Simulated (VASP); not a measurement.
# TaCo (Pm-3m) in VASP: notebook

The runs below take TaCo through single point, with PBEsol.

Everything below comes from runs of VASP 6.6.1. Logs are shortened: lines on timing, memory, paths and dates and some standing lists are left out, and cuts for length are marked.

### Step 1. The crystal as given

Symmetry: Pm-3m, No. 221, cubic system. Conventional cell: a = 3.020 Å, b = 3.020 Å, c = 3.020 Å, α = 90.00°, β = 90.00°, γ = 90.00°. Ta (site symmetry m-3m) has 8 Co at 2.62 Å as nearest neighbours. Co (site symmetry m-3m) has 8 Ta at 2.62 Å as nearest neighbours.

The cell comes from a database or a generator and needn't be the stable form of this composition.

### Step 2. Single point, PBEsol, collinear spin, typed start

Input file INCAR:

```
SYSTEM = TaCo
PREC = Accurate
ENCUT = 520
EDIFF = 1E-6
ISMEAR = 0
SIGMA = 0.02
LREAL = .FALSE.
LASPH = .TRUE.
NELM = 150
ALGO = Normal
ISIF = 2
LWAVE = .FALSE.
LCHARG = .FALSE.
ISPIN = 2
MAGMOM = 0 1.8
LORBIT = 11
LMAXMIX = 4
GGA = PS
NBANDS = 21
```

Input file KPOINTS:

```
Automatic mesh
0
G
  4 4 4
  0 0 0
```

Input file POSCAR:

```
TaCo
1.0
    3.0200784918      0.0000000000      0.0000000000
    0.0000000000      3.0200784918      0.0000000000
    0.0000000000      0.0000000000      3.0200784918
Ta Co
1 1
Direct
    0.0000000000      0.0000000000      0.0000000000
    0.5000000000      0.5000000000      0.5000000000
```

Potentials or basis: VASP PAW PBE potentials, release 64 (Ta_pv, Co).

Run with:

```
cat potpaw_PBE.64/Ta_pv/POTCAR potpaw_PBE.64/Co/POTCAR > POTCAR
mpirun -np 1 vasp_std > vasp.out
```

OUTCAR:

```text
SYSTEM = TaCo
   PREC = Accurate
   ENCUT = 520
   EDIFF = 1E-6
   ISMEAR = 0
   LREAL = .FALSE.
   LASPH = .TRUE.
   NELM = 150
   ISIF = 2
   ISPIN = 2
   LORBIT = 11
   GGA = PS

 ion  position               nearest neighbor table
   1  0.000  0.000  0.000-   2 2.62   2 2.62   2 2.62   2 2.62   2 2.62   2 2.62   2 2.62   2 2.62

   2  0.500  0.500  0.500-   1 2.62   1 2.62   1 2.62   1 2.62   1 2.62   1 2.62   1 2.62   1 2.62

  LATTYP: Found a simple cubic cell.
 ALAT       =     3.0200784918

  Lattice vectors:

 A1 = (   3.0200784918,   0.0000000000,   0.0000000000)
 A2 = (   0.0000000000,   3.0200784918,   0.0000000000)
 A3 = (   0.0000000000,   0.0000000000,   3.0200784918)

Analysis of symmetry for initial positions (statically):
=====================================================================
 Subroutine PRICEL returns:
 Original cell was already a primitive cell.

 Routine SETGRP: Setting up the symmetry group for a
 simple cubic supercell.

 Subroutine GETGRP returns: Found 48 space group operations
 (whereof 48 operations were pure point group operations)
 out of a pool of 48 trial point group operations.

The static configuration has the point symmetry O_h .

Analysis of symmetry for dynamics (positions and initial velocities):
=====================================================================
 Subroutine PRICEL returns:
 Original cell was already a primitive cell.

 Routine SETGRP: Setting up the symmetry group for a
 simple cubic supercell.

 Subroutine GETGRP returns: Found 48 space group operations
 (whereof 48 operations were pure point group operations)
 out of a pool of 48 trial point group operations.

The dynamic configuration has the point symmetry O_h .

Analysis of structural, dynamic, and magnetic symmetry:
=====================================================================
 Subroutine PRICEL returns:
 Original cell was already a primitive cell.

 Routine SETGRP: Setting up the symmetry group for a
 simple cubic supercell.

 Subroutine GETGRP returns: Found 48 space group operations
 (whereof 48 operations were pure point group operations)
 out of a pool of 48 trial point group operations.

The overall configuration has the point symmetry O_h .

 Subroutine INISYM returns: Found 48 space group operations
 (whereof 48 operations are pure point group operations),
 and found     1 'primitive' translations

----------------------------------------------------------------------------------------

                                     Primitive cell

  volume of cell :      27.5458

  direct lattice vectors                    reciprocal lattice vectors
     3.020078492  0.000000000  0.000000000     0.331117222  0.000000000  0.000000000
     0.000000000  3.020078492  0.000000000     0.000000000  0.331117222  0.000000000
     0.000000000  0.000000000  3.020078492     0.000000000  0.000000000  0.331117222

  length of vectors
     3.020078492  3.020078492  3.020078492     0.331117222  0.331117222  0.331117222

  position of ions in fractional coordinates (direct lattice)
     0.000000000  0.000000000  0.000000000
     0.500000000  0.500000000  0.500000000

  ion indices of the primitive-cell ions
   primitive index   ion index
                 1           1
                 2           2

----------------------------------------------------------------------------------------

 KPOINTS: Automatic mesh

Automatic generation of k-mesh.
 Grid dimensions read from file:
 generate k-points for:    4    4    4

 Generating k-lattice:

  Cartesian coordinates                     Fractional coordinates (reciprocal lattice)
     0.082779305  0.000000000  0.000000000     0.250000000  0.000000000  0.000000000
     0.000000000  0.082779305  0.000000000     0.000000000  0.250000000  0.000000000
     0.000000000  0.000000000  0.082779305     0.000000000  0.000000000  0.250000000

  Length of vectors
     0.082779305  0.082779305  0.082779305

  Shift w.r.t. Gamma in fractional coordinates (k-lattice)
     0.000000000  0.000000000  0.000000000

 Subroutine IBZKPT returns following result:
 ===========================================

 Found     10 irreducible k-points:

 Following reciprocal coordinates:
            Coordinates               Weight
  0.000000  0.000000  0.000000      1.000000
  0.250000  0.000000  0.000000      6.000000
  0.500000  0.000000  0.000000      3.000000
  0.250000  0.250000  0.000000     12.000000
  0.500000  0.250000  0.000000     12.000000
  0.500000  0.500000  0.000000      3.000000
  0.250000  0.250000  0.250000      8.000000
  0.500000  0.250000  0.250000     12.000000
  0.500000  0.500000  0.250000      6.000000
  0.500000  0.500000  0.500000      1.000000
   k-points           NKPTS =     10   k-points in BZ     NKDIM =     10   number of bands    NBANDS=     21
   number of dos      NEDOS =    301   number of ions     NIONS =      2
   total plane-waves  NPLWV =  13824
   dimension x,y,z NGX =    24 NGY =   24 NGZ =   24
   dimension x,y,z NGXF=    48 NGYF=   48 NGZF=   48
   ions per type =               1   1
   NGX,Y,Z   is equivalent  to a cutoff of  13.21, 13.21, 13.21 a.u.
   NGXF,Y,Z  is equivalent  to a cutoff of  26.42, 26.42, 26.42 a.u.
 SYSTEM =  TaCo
   PREC   = accura    normal or accurate (medium, high low for compatibility)
   ISTART =      0    job   : 0-new  1-cont  2-samecut
   ICHARG =      2    charge: 1-file 2-atom 10-const
   ISPIN  =      2    spin polarized calculation?
   LNONCOLLINEAR =      F non collinear calculations
   LSORBIT =      F    spin-orbit coupling
   LASPH  =      T    aspherical Exc in radial PAW
   ENCUT  =  520.0 eV  38.22 Ry    6.18 a.u.   5.62  5.62  5.62*2*pi/ulx,y,z
   NELM   =    150;   NELMIN=  2; NELMDL= -5     # of ELM steps
   EDIFF  = 0.1E-05   stopping-criterion for ELM
   LREAL  =      F    real-space projection
   EDIFFG = 0.1E-04   stopping-criterion for IOM
   NSW    =      0    number of steps for IOM
   IBRION =     -1    ionic relax: 0-MD 1-quasi-New 2-CG
   NFREE  =      0    steps in history (QN), initial steepest desc. (CG)
   ISIF   =      2    stress and relaxation
   ISYM   =      2    0-nonsym 1-usesym 2-fastsym
   POTIM  = 0.5000    time-step for ionic-motion
   TEBEG  =    0.0;   TEEND  =   0.0 temperature during run
   PSTRESS=    0.0 pullay stress
   NELECT =      20.0000    total number of electrons
   NUPDOWN=      -1.0000    fix difference up-down
   EMIN   =  10.00;   EMAX   =-10.00  energy-range for DOS
   EFERMI =   0.00;   METHOD = LEGACY
   ISMEAR =     0;   SIGMA  =   0.02  broadening in eV -4-tet -1-fermi 0-gaus
   EFERMI_NEDOS =   21; number of points for ismear=-14 and -15
   IALGO  =     38    algorithm
   IMIX   =      4    mixing-type and parameters
     AMIX     =   0.40;   BMIX     =  1.00
     AMIX_MAG =   1.60;   BMIX_MAG =  1.00
  volume/ion in A,a.u.               =      13.77        92.94
  Fermi-wavevector in a.u.,A,eV,Ry     =   1.471409  2.780559 29.457199  2.165043
  Thomas-Fermi vector in A             =   2.586548
   LORBIT       =     11    0 simple, 1 ext, 2 COOP (PROOUT), +10 PAW based schemes
   GGA     = PS    functional components
   LHFCALC =     F    Hartree Fock is set to
   AEXX    =    0.0000 exact exchange contribution
   IVDW    =     0    specifies the selected vdW correction
   LEPSILON=     F    determine dielectric tensor
   LRPA    =     F    only Hartree local field effects (RPA)
 spin polarized calculation
 Gauss-broadening in eV      SIGMA  =   0.02
  energy-cutoff  :      520.00
  volume of cell :       27.55
 maximum number of plane-waves:       768
 NGX is ok and might be reduce to    24
   NGX = 11   NGY = 11   NGZ = 11

 number of electron      19.9999991 magnetization       0.5310414

 Free energy of the ion-electron system (eV)
  ---------------------------------------------------
  ext. energy  EPLUGINS =         0.00000000
  ---------------------------------------------------
  free energy    TOTEN  =       -20.52485298 eV

  energy without entropy =      -20.52381821  energy(sigma->0) =      -20.52433560

 E-fermi :   8.2953     XC(G=0): -13.3084

 val. band max:        8.2923175084   @ k =   0.2500   0.2500   0.0000
 cond. band min:       8.4253504316   @ k =   0.5000   0.0000   0.0000
 fundamental gap:      0.1330329232
 Fermi energy:         8.2952936438

 spin component 1

 k-point     1 :       0.0000    0.0000    0.0000
  band No.  band energies     occupation
      1     -26.1382      1.00000
      2     -26.1382      1.00000
      3     -26.1382      1.00000
      4      -0.9696      1.00000
      5       3.3581      1.00000
      6       3.3581      1.00000
[... 13 lines left out ...]
     20      26.4243      0.00000
     21      26.4243      0.00000
[... 193 lines left out ...]
 k-point    10 :       0.5000    0.5000    0.5000
  band No.  band energies     occupation
      1     -26.5356      1.00000
      2     -26.5356      1.00000
      3     -26.5356      1.00000
      4       4.6935      1.00000
      5       4.6935      1.00000
      6       4.6935      1.00000
[... 13 lines left out ...]
     20      22.5947      0.00000
     21      22.5947      0.00000
 Fermi energy:         8.2952936438

 spin component 2

 k-point     1 :       0.0000    0.0000    0.0000
  band No.  band energies     occupation
      1     -26.0538      1.00000
      2     -26.0538      1.00000
      3     -26.0538      1.00000
      4      -0.8848      1.00000
      5       3.5709      1.00000
      6       3.5709      1.00000
[... 13 lines left out ...]
     20      26.5357      0.00000
     21      26.5357      0.00000
[... 193 lines left out ...]
 k-point    10 :       0.5000    0.5000    0.5000
  band No.  band energies     occupation
      1     -26.4490      1.00000
      2     -26.4490      1.00000
      3     -26.4490      1.00000
      4       4.7771      1.00000
      5       4.7771      1.00000
      6       4.7771      1.00000
[... 13 lines left out ...]
     20      22.6723      0.00000
     21      22.6723      0.00000

------------------------ aborting loop because EDIFF is reached ----------------------------------------

  FORCE on cell =-STRESS in cart. coord.  units (eV):
  Direction    XX          YY          ZZ          XY          YZ          ZX
  --------------------------------------------------------------------------------------
  -------------------------------------------------------------------------------------
  Total       -0.0843299     -0.0843299     -0.0843299      0.0000000     -0.0000000     -0.0000000
  in kB       -4.9049798     -4.9049798     -4.9049798      0.0000000     -0.0000000     -0.0000000
  external PRESSURE =      -4.9049798 kB  Pullay stress =       0.0000000 kB

 VOLUME and BASIS-vectors are now :
 -----------------------------------------------------------------------------
  energy-cutoff  :      520.00
  volume of cell :       27.55
      direct lattice vectors                 reciprocal lattice vectors
     3.020078492  0.000000000  0.000000000     0.331117222  0.000000000  0.000000000
     0.000000000  3.020078492  0.000000000     0.000000000  0.331117222  0.000000000
     0.000000000  0.000000000  3.020078492     0.000000000  0.000000000  0.331117222

 POSITION                                       TOTAL-FORCE (eV/Angst)
 -----------------------------------------------------------------------------------
      0.00000      0.00000      0.00000         0.000000      0.000000      0.000000
      1.51004      1.51004      1.51004         0.000000      0.000000      0.000000
 -----------------------------------------------------------------------------------
    total drift:                                0.000000      0.000000     -0.000000

  FREE ENERGIE OF THE ION-ELECTRON SYSTEM (eV)
  ---------------------------------------------------
  free  energy   TOTEN  =       -20.5248529794 eV

  energy  without entropy=      -20.5238182145  energy(sigma->0) =      -20.52433560

 total charge

# of ion       s       p       d       tot
------------------------------------------
    1        0.385   6.202   2.329   8.915
    2        0.547   0.503   7.430   8.479
--------------------------------------------------
tot          0.931   6.705   9.759  17.395

 magnetization (x)

# of ion       s       p       d       tot
------------------------------------------
    1        0.001  -0.002   0.138   0.137
    2        0.009   0.011   0.340   0.359
--------------------------------------------------
tot          0.010   0.008   0.478   0.496
```

It took 10 s on 1 thread of Intel Xeon Platinum 8375C at 2.90GHz (Ice Lake), shared host; peak memory 0.15 GiB.

What came out:

| Quantity | Value |
| --- | --- |
| Free energy | -20.5249 eV |
| Pressure | -0.5 GPa |
| Band gap on the k mesh | none (metal or under the smearing width) |
| Net moment | 0.53 μB per cell |
| Site moments | Ta +0.14; Co +0.36 μB |
| Valence electrons inside the program's atomic spheres | Ta 8.91; Co 8.48 |

Caveat: the k mesh is coarse (spacing up to 0.52 Å⁻¹), so the values aren't converged; the PAW data sets were made with another functional, which shifts forces and pressure a little.

### Step 3. Single point, PBEsol, collinear spin, typed start

Input file INCAR:

```
ALGO = Normal
EDIFF = 1E-6
ENCUT = 520
GGA = PS
ISIF = 2
ISMEAR = 0
ISPIN = 2
LASPH = T
LCHARG = T
LELF = T
LMAXMIX = 4
LORBIT = 11
LREAL = F
LVHAR = T
LWAVE = F
MAGMOM = 0 1.8
NBANDS = 21
NELM = 150
PREC = Accurate
SIGMA = 0.02
```

Input file KPOINTS:

```
k-points
0
Gamma
  4 4 4
```

POSCAR is that of step 2.

Potentials or basis: VASP PAW PBE potentials, release 64 (Ta_pv, Co).

Run with:

```
cat potpaw_PBE.64/Ta_pv/POTCAR potpaw_PBE.64/Co/POTCAR > POTCAR
mpirun -np 1 vasp_std > vasp.out
```

Wall time 10 s (1 thread of Intel Xeon Platinum 8375C at 2.90GHz (Ice Lake), shared host); peak memory 0.15 GiB.

The run converged. Its results:

```yaml
Free_energy: -20.5249 eV
Pressure: -0.5 GPa
Band_gap_on_the_k_mesh: none (metal or under the smearing width)
Net_moment: 0.53 μB per cell
Site_moments: Ta +0.14; Co +0.36 μB
Valence_electrons_inside_the_program's_atomic_spheres: Ta 8.91; Co 8.48
```

Levels at points of the mesh, in eV from the Fermi level:
Spin up:
| k point | band 6 | band 7 | band 8 | band 9 | band 10 | band 11 | band 12 | band 13 | band 14 | band 15 |
| --- | --- | --- | --- | --- | --- | --- | --- | --- | --- | --- |
| (0.00, 0.00, 0.00) | -4.94 | -1.88 | -1.88 | -1.88 | 0.43 | 0.43 | 4.27 | 4.27 | 4.27 | 8.39 |
| (0.50, 0.00, 0.00) | -2.74 | -2.14 | -1.81 | -1.81 | -1.37 | -0.25 | 0.30 | 0.30 | 3.56 | 5.84 |
| (0.50, 0.50, 0.00) | -3.08 | -3.08 | -0.92 | -0.60 | 0.50 | 0.50 | 1.05 | 3.48 | 3.48 | 5.42 |
| (0.50, 0.50, 0.50) | -3.60 | -2.54 | -2.54 | -2.54 | -0.89 | -0.89 | 5.62 | 5.63 | 5.63 | 8.38 |
Spin down:
```tsv
k point	band 8	band 9	band 10	band 11	band 12	band 13
(0.00, 0.00, 0.00)	-1.62	-1.62	0.76	0.76	4.41	4.41
(0.50, 0.00, 0.00)	-1.54	-1.54	-1.08	0.13	0.40	0.40
(0.50, 0.50, 0.00)	-0.47	-0.21	0.57	0.57	1.28	3.66
(0.50, 0.50, 0.50)	-2.30	-2.30	-0.43	-0.43	5.75	5.76
```

Caveat: the k mesh is coarse (spacing up to 0.52 Å⁻¹), so the values aren't converged; the PAW data sets were made with another functional, which shifts forces and pressure a little. Spin-orbit coupling is left out, which matters for the levels of Ta.

### Step 4. Single point, PBEsol, collinear spin, typed start

This run uses another cell than the first one, of 14.44 Å³/atom, 1.049 times its volume.

Input file INCAR:

```
SYSTEM = TaCo
ALGO = Normal ; EDIFF = 1E-7
ENCUT = 520 ; GGA = PS
ISIF = 2 ; ISMEAR = 0
ISPIN = 2 ; LASPH = .TRUE.
LCHARG = .TRUE. ; LELF = .TRUE.
LMAXMIX = 4 ; LORBIT = 11
LREAL = .FALSE. ; LVHAR = .TRUE.
LWAVE = .FALSE. ; MAGMOM = 0 1.8
NBANDS = 21 ; NELM = 150
PREC = Accurate ; SIGMA = 0.02
```

Input file KPOINTS:

```
k-points
0
G
  4 4 4
  0 0 0
```

Input file POSCAR:

```
TaCo
1.0
    3.0683990000      0.0000000000      0.0000000000
    0.0000000000      3.0683990000      0.0000000000
    0.0000000000      0.0000000000      3.0683990000
Ta Co
1 1
Direct
    0.0000000000      0.0000000000      0.0000000000
    0.5000000000      0.5000000000      0.5000000000
```

Run with:

```
cat potpaw_PBE.64/Ta_pv/POTCAR potpaw_PBE.64/Co/POTCAR > POTCAR
mpirun -np 1 vasp_std > vasp.out
```

Wall time 12 s (1 thread of Intel Xeon Platinum 8375C at 2.90GHz (Ice Lake), shared host); peak memory 0.15 GiB.

The run converged. Its results:

```
Free energy                                           : -20.4758 eV
Pressure                                              : -11.0 GPa
Band gap on the k mesh                                : none (metal or under the smearing width)
Net moment                                            : 0.53 μB per cell
Site moments                                          : Ta +0.13; Co +0.37 μB
Valence electrons inside the program's atomic spheres : Ta 8.83; Co 8.38
```

Levels at points of the mesh, in eV from the Fermi level:
Spin up:
```tsv
k point	band 6	band 7	band 8	band 9	band 10	band 11	band 12	band 13	band 14	band 15
(0.00, 0.00, 0.00)	-4.61	-1.76	-1.76	-1.76	0.41	0.41	4.02	4.02	4.02	8.08
(0.50, 0.00, 0.00)	-2.55	-1.96	-1.71	-1.71	-1.28	-0.28	0.33	0.33	3.38	5.48
(0.50, 0.50, 0.00)	-2.88	-2.88	-0.87	-0.58	0.42	0.42	0.99	3.28	3.28	5.10
(0.50, 0.50, 0.50)	-3.37	-2.42	-2.42	-2.42	-0.84	-0.84	5.29	5.29	5.35	7.96
```
Spin down:
```
           k point  band 7  band 8  band 9  band 10  band 11  band 12  band 13  band 14
(0.00, 0.00, 0.00)   -1.49   -1.49   -1.49     0.75     0.75     4.16     4.16     4.16
(0.50, 0.00, 0.00)   -1.83   -1.43   -1.43    -0.98     0.12     0.42     0.42     3.48
(0.50, 0.50, 0.00)   -2.66   -0.41   -0.18     0.48     0.48     1.23     3.47     3.47
(0.50, 0.50, 0.50)   -2.17   -2.17   -2.17    -0.38    -0.38     5.43     5.43     5.48
```

Caveat: the k mesh is coarse (spacing up to 0.51 Å⁻¹), so the values aren't converged; the PAW data sets were made with another functional, which shifts forces and pressure a little. Spin-orbit coupling is left out, which matters for the levels of Ta.
